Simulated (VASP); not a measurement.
A run of VASP 6.6.1 is set up as follows.

File POSCAR:

```
MgRh
1.0
    3.0992000000      0.0000000000      0.0000000000
    0.0000000000      3.0992000000      0.0000000000
    0.0000000000      0.0000000000      3.0992000000
Rh Mg
1 1
Direct
    0.5000000000      0.5000000000      0.5000000000
    0.0000000000      0.0000000000      0.0000000000
```

The input INCAR.step1:

```
ALGO = Normal
EDIFF = 1E-8
EDIFFG = -0.002
ENCUT = 630
GGA = PE
IBRION = 2
ISIF = 3
ISMEAR = 1
IVDW = 13
LASPH = True
LCHARG = False
LREAL = False
LWAVE = False
NELM = 80
NSW = 40
PREC = Accurate
SIGMA = 0.2
```

File INCAR.step2:

```
ALGO = Normal
EDIFF = 1E-8
ENCUT = 630
GGA = PE
IBRION = 6
ISIF = 3
ISMEAR = 1
IVDW = 13
LASPH = True
LCHARG = False
LREAL = False
LWAVE = False
NELM = 80
NFREE = 2
NSW = 1
POTIM = 0.015
PREC = Accurate
SIGMA = 0.2
```

KPOINTS

```
k-points
0
Gamma
  7 7 7
```

Potentials or basis: VASP PAW PBE potentials, release 64 (Rh_GW, Mg_GW).

The run is started by

```bash
$ cat potpaw_PBE.64/Rh_GW/POTCAR potpaw_PBE.64/Mg_GW/POTCAR > POTCAR
$ cp INCAR.step1 INCAR
$ mpirun -np 1 vasp_std > vasp.out
$ cp CONTCAR POSCAR
$ cp INCAR.step2 INCAR
$ mpirun -np 1 vasp_std > vasp.out
```

(1) Estimate the elastic constants C11, C12, C44.

(2) What does it give for the Voigt bulk modulus?

(3) What does it give for the space group after relaxing (to 0.05 Å)?

(4) Estimate the dispersion energy per atom.

## Answers

(1) 169, 107, 72 GPa.

(2) 128 GPa.

(3) Pm-3m (No. 221).

(4) -0.397 eV.

The PBE+D4 elastic-constant run behind this (2 atoms in its input) took 5.5 min on one MPI rank of Intel Xeon Platinum 8488C (Sapphire Rapids). The host was shared with other jobs, which can slow a run.
